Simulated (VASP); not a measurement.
# SeI2 (P4_2/mnm) in VASP: single point with r2SCAN

Aim: the single point of SeI2 with r2SCAN.

All numbers are computed with VASP 6.6.1; they aren't measurements. Logs are shortened: lines on timing, memory, paths and dates and some standing lists are left out, and cuts for length are marked.

## (1) The cell of the first run

It takes space group P4_2/mnm (No. 136, tetragonal). Conventional cell: a = 8.285 Å, b = 8.285 Å, c = 3.921 Å, α = 90.00°, β = 90.00°, γ = 90.00°. Se (site symmetry mmm) has 6 I at 2.81 to 3.84 Å and 2 Se at 3.92 Å within 4.0 Å. Within 4.1 Å of I (site symmetry m2m) lie 3 Se at 2.81 to 3.84 Å and 3 I at 3.92 to 4.03 Å.

## (2) Single point, r2SCAN

The input, POSCAR:

```
SeI2
1.0
    8.2849330000      0.0000000000      0.0000000000
    0.0000000000      8.2849330000      0.0000000000
    0.0000000000      0.0000000000      3.9205940000
Se I
2 4
Direct
    0.0000000000      0.0000000000      0.0000000000
    0.5000000000      0.5000000000      0.5000000000
    0.3281560000      0.3281560000      0.0000000000
    0.6718440000      0.6718440000      0.0000000000
    0.1718440000      0.8281560000      0.5000000000
    0.8281560000      0.1718440000      0.5000000000
```

The input, INCAR.step1:

```
ALGO = Normal
EDIFF = 1E-4
ENCUT = 520
GGA = PE
ISMEAR = 0
LASPH = T
LCHARG = F
LREAL = F
LWAVE = T
NBANDS = 29
NELM = 100
PREC = Accurate
SIGMA = 0.02
```

The input, INCAR.step2:

```
ALGO = Normal
EDIFF = 1E-7
ENCUT = 520
ISIF = 2
ISMEAR = 0
ISTART = 1
LASPH = T
LCHARG = T
LELF = T
LMIXTAU = T
LREAL = F
LVHAR = T
LWAVE = F
METAGGA = R2SCAN
NBANDS = 29
NELM = 100
PREC = Accurate
SIGMA = 0.02
```

The input, KPOINTS:

```
k-points
0
Gamma
  4 4 8
```

Potentials or basis: VASP PAW PBE potentials, release 64 (Se, I).

Launch:

```bash
$ cat potpaw_PBE.64/Se/POTCAR potpaw_PBE.64/I/POTCAR > POTCAR
$ cp INCAR.step1 INCAR
$ mpirun -np 1 vasp_std > vasp.out
$ cp INCAR.step2 INCAR
$ mpirun -np 1 vasp_std > vasp.out
```

OUTCAR:

```text
EDIFF = 1E-7
   ENCUT = 520
   ISIF = 2
   ISMEAR = 0
   ISTART = 1
   LASPH = T
   LREAL = F
   METAGGA = R2SCAN
   NELM = 100
   PREC = Accurate

 ion  position               nearest neighbor table
   1  0.000  0.000  0.000-   5 2.81   6 2.81   5 2.81   6 2.81
   2  0.500  0.500  0.500-   3 2.81   4 2.81   3 2.81   4 2.81
   3  0.328  0.328  0.000-   2 2.81   2 2.81
   4  0.672  0.672  0.000-   2 2.81   2 2.81
   5  0.172  0.828  0.500-   1 2.81   1 2.81
   6  0.828  0.172  0.500-   1 2.81   1 2.81

  LATTYP: Found a simple tetragonal cell.
 ALAT       =     8.2849330000
 C/A-ratio  =     0.4732197593

  Lattice vectors:

 A1 = (   8.2849330000,   0.0000000000,   0.0000000000)
 A2 = (   0.0000000000,   8.2849330000,   0.0000000000)
 A3 = (   0.0000000000,   0.0000000000,   3.9205940000)

Analysis of symmetry for initial positions (statically):
=====================================================================
 Subroutine PRICEL returns:
 Original cell was already a primitive cell.

 Routine SETGRP: Setting up the symmetry group for a
 simple tetragonal supercell.

 Subroutine GETGRP returns: Found 16 space group operations
 (whereof  8 operations were pure point group operations)
 out of a pool of 16 trial point group operations.

The static configuration has the point symmetry D_2h.
 The point group associated with its full space group is D_4h.

Analysis of symmetry for dynamics (positions and initial velocities):
=====================================================================
 Subroutine PRICEL returns:
 Original cell was already a primitive cell.

 Routine SETGRP: Setting up the symmetry group for a
 simple tetragonal supercell.

 Subroutine GETGRP returns: Found 16 space group operations
 (whereof  8 operations were pure point group operations)
 out of a pool of 16 trial point group operations.

The dynamic configuration has the point symmetry D_2h.
 The point group associated with its full space group is D_4h.

 Subroutine INISYM returns: Found 16 space group operations
 (whereof  8 operations are pure point group operations),
 and found     1 'primitive' translations

----------------------------------------------------------------------------------------

                                     Primitive cell

  volume of cell :     269.1100

  direct lattice vectors                    reciprocal lattice vectors
     8.284933000  0.000000000  0.000000000     0.120701036  0.000000000  0.000000000
     0.000000000  8.284933000  0.000000000     0.000000000  0.120701036  0.000000000
     0.000000000  0.000000000  3.920594000     0.000000000  0.000000000  0.255063391

  length of vectors
     8.284933000  8.284933000  3.920594000     0.120701036  0.120701036  0.255063391

  position of ions in fractional coordinates (direct lattice)
     0.000000000  0.000000000  0.000000000
     0.500000000  0.500000000  0.500000000
     0.328156000  0.328156000  0.000000000
     0.671844000  0.671844000  0.000000000
     0.171844000  0.828156000  0.500000000
     0.828156000  0.171844000  0.500000000

  ion indices of the primitive-cell ions
   primitive index   ion index
                 1           1
                 2           2
                 3           3
                 4           4
                 5           5
                 6           6

----------------------------------------------------------------------------------------

 KPOINTS: k-points

Automatic generation of k-mesh.
 Grid dimensions read from file:
 generate k-points for:    4    4    8

 Generating k-lattice:

  Cartesian coordinates                     Fractional coordinates (reciprocal lattice)
     0.030175259  0.000000000  0.000000000     0.250000000  0.000000000  0.000000000
     0.000000000  0.030175259  0.000000000     0.000000000  0.250000000  0.000000000
     0.000000000  0.000000000  0.031882924     0.000000000  0.000000000  0.125000000

  Length of vectors
     0.030175259  0.030175259  0.031882924

  Shift w.r.t. Gamma in fractional coordinates (k-lattice)
     0.000000000  0.000000000  0.000000000

 Subroutine IBZKPT returns following result:
 ===========================================

 Found     30 irreducible k-points:

 Following reciprocal coordinates:
            Coordinates               Weight
  0.000000  0.000000  0.000000      1.000000
  0.250000  0.000000  0.000000      4.000000
  0.500000  0.000000  0.000000      2.000000
  0.250000  0.250000  0.000000      4.000000
  0.500000  0.250000  0.000000      4.000000
  0.500000  0.500000  0.000000      1.000000
[... 16 lines left out ...]
  0.500000  0.250000  0.375000      8.000000
  0.500000  0.500000  0.375000      2.000000
 [... further k-points ...]
   k-points           NKPTS =     30   k-points in BZ     NKDIM =     30   number of bands    NBANDS=     29
   number of dos      NEDOS =    301   number of ions     NIONS =      6
   total plane-waves  NPLWV = 122880
   dimension x,y,z NGX =    64 NGY =   64 NGZ =   30
   dimension x,y,z NGXF=   128 NGYF=  128 NGZF=   60
   ions per type =               2   4
   NGX,Y,Z   is equivalent  to a cutoff of  12.84, 12.84, 12.72 a.u.
   NGXF,Y,Z  is equivalent  to a cutoff of  25.68, 25.68, 25.44 a.u.
 SYSTEM =  unknown system
   PREC   = accura    normal or accurate (medium, high low for compatibility)
   ISTART =      1    job   : 0-new  1-cont  2-samecut
   ICHARG =      0    charge: 1-file 2-atom 10-const
   ISPIN  =      1    spin polarized calculation?
   LNONCOLLINEAR =      F non collinear calculations
   LSORBIT =      F    spin-orbit coupling
   LASPH  =      T    aspherical Exc in radial PAW
   ENCUT  =  520.0 eV  38.22 Ry    6.18 a.u.  15.40 15.40  7.29*2*pi/ulx,y,z
   NELM   =    100;   NELMIN=  2; NELMDL=  0     # of ELM steps
   EDIFF  = 0.1E-06   stopping-criterion for ELM
   LREAL  =      F    real-space projection
   EDIFFG = 0.1E-05   stopping-criterion for IOM
   NSW    =      0    number of steps for IOM
   IBRION =     -1    ionic relax: 0-MD 1-quasi-New 2-CG
   NFREE  =      0    steps in history (QN), initial steepest desc. (CG)
   ISIF   =      2    stress and relaxation
   ISYM   =      2    0-nonsym 1-usesym 2-fastsym
   POTIM  = 0.5000    time-step for ionic-motion
   TEBEG  =    0.0;   TEEND  =   0.0 temperature during run
   PSTRESS=    0.0 pullay stress
   NELECT =      40.0000    total number of electrons
   NUPDOWN=      -1.0000    fix difference up-down
   EMIN   =  10.00;   EMAX   =-10.00  energy-range for DOS
   EFERMI =   0.00;   METHOD = LEGACY
   ISMEAR =     0;   SIGMA  =   0.02  broadening in eV -4-tet -1-fermi 0-gaus
   EFERMI_NEDOS =   21; number of points for ismear=-14 and -15
   IALGO  =     38    algorithm
   IMIX   =      4    mixing-type and parameters
     AMIX     =   0.40;   BMIX     =  1.00
     AMIX_MAG =   1.60;   BMIX_MAG =  1.00
  volume/ion in A,a.u.               =      44.85       302.67
  Fermi-wavevector in a.u.,A,eV,Ry     =   0.867198  1.638766 10.232019  0.752032
  Thomas-Fermi vector in A             =   1.985697
   LORBIT       =      0    0 simple, 1 ext, 2 COOP (PROOUT), +10 PAW based schemes
   METAGGA = R2SCAN    functional components
   LHFCALC =     F    Hartree Fock is set to
   AEXX    =    0.0000 exact exchange contribution
   IVDW    =     0    specifies the selected vdW correction
   LEPSILON=     F    determine dielectric tensor
   LRPA    =     F    only Hartree local field effects (RPA)
 non-spin polarized calculation
 Gauss-broadening in eV      SIGMA  =   0.02
  energy-cutoff  :      520.00
  volume of cell :      269.11
 maximum number of plane-waves:      7286
 NGX is ok and might be reduce to    64
   NGX = 31   NGY = 31   NGZ = 15

 number of electron      40.0000000 magnetization

 Free energy of the ion-electron system (eV)
  ---------------------------------------------------
  ext. energy  EPLUGINS =         0.00000000
  ---------------------------------------------------
  free energy    TOTEN  =      -126.25124715 eV

  energy without entropy =     -126.25124715  energy(sigma->0) =     -126.25124715

 E-fermi :   1.3021     XC(G=0):  -7.6215

 val. band max:        1.1747117276   @ k =   0.5000   0.0000   0.0000
 cond. band min:       2.3151120407   @ k =   0.5000   0.0000   0.0000
 fundamental gap:      1.1404003131
 Fermi energy:         1.3021129867

 k-point     1 :       0.0000    0.0000    0.0000
  band No.  band energies     occupation
      1     -13.8729      2.00000
      2     -13.7091      2.00000
      3     -11.8908      2.00000
      4     -11.8908      2.00000
      5      -9.9390      2.00000
      6      -9.7620      2.00000
[... 21 lines left out ...]
     28       8.4357      0.00000
     29       8.5870      0.00000

 k-point     2 :       0.2500    0.0000    0.0000
  band No.  band energies     occupation
      1     -13.8504      2.00000
      2     -13.7347      2.00000
      3     -11.8887      2.00000
      4     -11.8884      2.00000
      5      -9.9156      2.00000
      6      -9.7904      2.00000
[... 21 lines left out ...]
     28       7.8372      0.00000
     29       8.5219      0.00000

 k-point     3 :       0.5000    0.0000    0.0000
  band No.  band energies     occupation
      1     -13.7941      2.00000
      2     -13.7941      2.00000
      3     -11.8864      2.00000
      4     -11.8864      2.00000
      5      -9.8555      2.00000
      6      -9.8555      2.00000
[... 21 lines left out ...]
     28       7.2217      0.00000
     29       8.6402      0.00000

 k-point     4 :       0.2500    0.2500    0.0000
  band No.  band energies     occupation
      1     -13.8338      2.00000
      2     -13.7520      2.00000
      3     -11.8923      2.00000
      4     -11.8863      2.00000
      5      -9.8963      2.00000
      6      -9.8075      2.00000
[... 597 lines left out ...]
     28       8.0773      0.00000
     29       8.4512      0.00000

 k-point    23 :       0.5000    0.2500    0.3750
  band No.  band energies     occupation
      1     -12.7402      2.00000
      2     -12.7402      2.00000
      3     -11.4351      2.00000
      4     -11.4351      2.00000
      5     -11.1231      2.00000
      6     -11.1231      2.00000
[... 21 lines left out ...]
     28       7.8207      0.00000
     29       8.5283      0.00000

 k-point    24 :       0.5000    0.5000    0.3750
  band No.  band energies     occupation
      1     -12.7397      2.00000
      2     -12.7397      2.00000
      3     -11.4361      2.00000
      4     -11.4361      2.00000
      5     -11.1232      2.00000
      6     -11.1232      2.00000
[... 21 lines left out ...]
     28       7.7534      0.00000
     29       8.5385      0.00000

 [... further k-points ...]
[... 5 lines left out ...]
  --------------------------------------------------------------------------------------
  -------------------------------------------------------------------------------------
  Total       -0.0698592     -0.0698592     -0.2325300     -0.0000000      0.0000000      0.0000000
  in kB       -0.4159147     -0.4159147     -1.3843942     -0.0000000      0.0000000      0.0000000
  external PRESSURE =      -0.7387412 kB  Pullay stress =       0.0000000 kB

 VOLUME and BASIS-vectors are now :
 -----------------------------------------------------------------------------
  energy-cutoff  :      520.00
  volume of cell :      269.11
      direct lattice vectors                 reciprocal lattice vectors
     8.284933000  0.000000000  0.000000000     0.120701036  0.000000000  0.000000000
     0.000000000  8.284933000  0.000000000     0.000000000  0.120701036  0.000000000
     0.000000000  0.000000000  3.920594000     0.000000000  0.000000000  0.255063391

 POSITION                                       TOTAL-FORCE (eV/Angst)
 -----------------------------------------------------------------------------------
      0.00000      0.00000      0.00000         0.000000      0.000000     -0.000000
      4.14247      4.14247      1.96030         0.000000      0.000000     -0.000000
      2.71875      2.71875      0.00000         0.004711      0.004711      0.000000
      5.56618      5.56618      0.00000        -0.004711     -0.004711     -0.000000
      1.42372      6.86122      1.96030        -0.004711      0.004711      0.000000
      6.86122      1.42372      1.96030         0.004711     -0.004711     -0.000000
 -----------------------------------------------------------------------------------
    total drift:                                0.000000      0.000000     -0.000000

  FREE ENERGIE OF THE ION-ELECTRON SYSTEM (eV)
  ---------------------------------------------------
  free  energy   TOTEN  =      -126.2512471545 eV

  energy  without entropy=     -126.2512471545  energy(sigma->0) =     -126.25124715
```

Run time: 11 min. Hardware: 1 thread of Intel Xeon Platinum 8259CL at 2.50GHz (Skylake/Cascade Lake), shared host; peak memory 0.5 GiB.

What came out:

```yaml
Free_energy: -126.2512 eV
Pressure: -0.1 GPa
Largest_force: 0.007 eV/Å
Band_gap_on_the_k_mesh: 1.14 eV
```

Forces in eV/Å, atoms in the order of the input:
```
Se   0.000  0.000  0.000
Se   0.000  0.000  0.000
I    0.005  0.005  0.000
I   -0.005 -0.005  0.000
I   -0.005  0.005  0.000
I    0.005 -0.005  0.000
```

Stress tensor (GPa, compression positive):
```
-0.04  0.00  0.00
 0.00 -0.04  0.00
 0.00  0.00 -0.14
```

Levels at points of the mesh, in eV from the valence-band top:
```
           k point  band 18  band 19  band 20  band 21  band 22  band 23
(0.00, 0.00, 0.00)    -1.34    -0.11    -0.11     1.37     1.37     1.44
(0.50, 0.00, 0.00)    -1.34     0.00     0.00     1.14     1.14     1.49
(0.50, 0.50, 0.00)    -1.34    -0.16    -0.16     1.35     1.35     1.50
(0.00, 0.00, 0.50)    -1.58    -0.87    -0.87     1.53     1.53     2.50
(0.50, 0.00, 0.50)    -1.55    -1.50    -1.50     1.47     1.47     2.77
(0.50, 0.50, 0.50)    -1.50    -0.88    -0.88     1.52     1.52     2.49
```

Caveat: the PAW data sets were made with another functional, which shifts forces and pressure a little; spin-orbit coupling is left out, which moves the levels of the heavy elements. A k mesh can miss the band edges.
